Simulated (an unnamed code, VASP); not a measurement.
**MgAl2C2 in VASP and in the unnamed code**

```
CELL_PARAMETERS angstrom
3.44454 0.00000 0.00000
-1.72227 2.92457 0.00000
0.00000 0.00000 5.81700
ATOMIC_POSITIONS crystal
Al 0.66667 0.33333 0.62270
Al 0.33333 0.66667 0.37730
Mg 0.00000 0.00000 0.00000
C 0.66667 0.33333 0.26540
C 0.33333 0.66667 0.73460
```

Change from the starting cell: strain = 0.02.

Alike in both runs: task single point; functional PBE; k mesh 7 × 7 × 4; occupations fermi-dirac, width 0.05 eV; no spin polarisation.

|  | VASP | unnamed code |
| --- | --- | --- |
| version | VASP 6.6.1 | unnamed code |
| potentials or method | VASP PAW PBE potentials, release 64 (Al, Mg, C) | unnamed-code PAW |
| plane-wave cutoff (eV) | 520 | 420 |
| valence electrons in the cell | 16 | 24 |

|  | VASP | unnamed code | unnamed code less VASP |
| --- | --- | --- | --- |
| gap on the k mesh at the Fermi level (eV) | 1.54 | 1.55 | +0.005 |
| least direct gap on the mesh (eV) | 2.54 | 2.54 | +0.001 |
| pressure (GPa) | -0.1 | 0.1 | +0.21 |
| largest component of the traceless stress (GPa) | 2.70 | 2.70 | -0.003 |
| rms of the force components (eV/Å) | 1.119 | 1.118 | -0.0011 |

Atom by atom the forces differ by 0.004 eV/Å (rms over components). The two sets of potentials don't hold the same shells in valence.

Caveats: forces of over 1 eV/Å show positions far from the minimum, so gaps and moduli don't describe the material at rest; an odd mesh through Γ misses points on the zone boundary, where band edges often lie (VASP); odd divisions of the mesh miss points on the zone boundary, where band edges often lie, so the gap on the mesh can be too wide (unnamed code).

How long it took:

- unnamed code: 2 s of wall time on 2 threads of an Arm Neoverse V2, started by `dft run input.yaml --threads 2 --pin off --max-ram 5632MiB --backend cpu --events-out ev --progress --plain --runs-dir out`.

Each time is that of a single run on a host shared with other jobs, which can slow it. A time includes anything else that the run computed. The unnamed code was a development build.
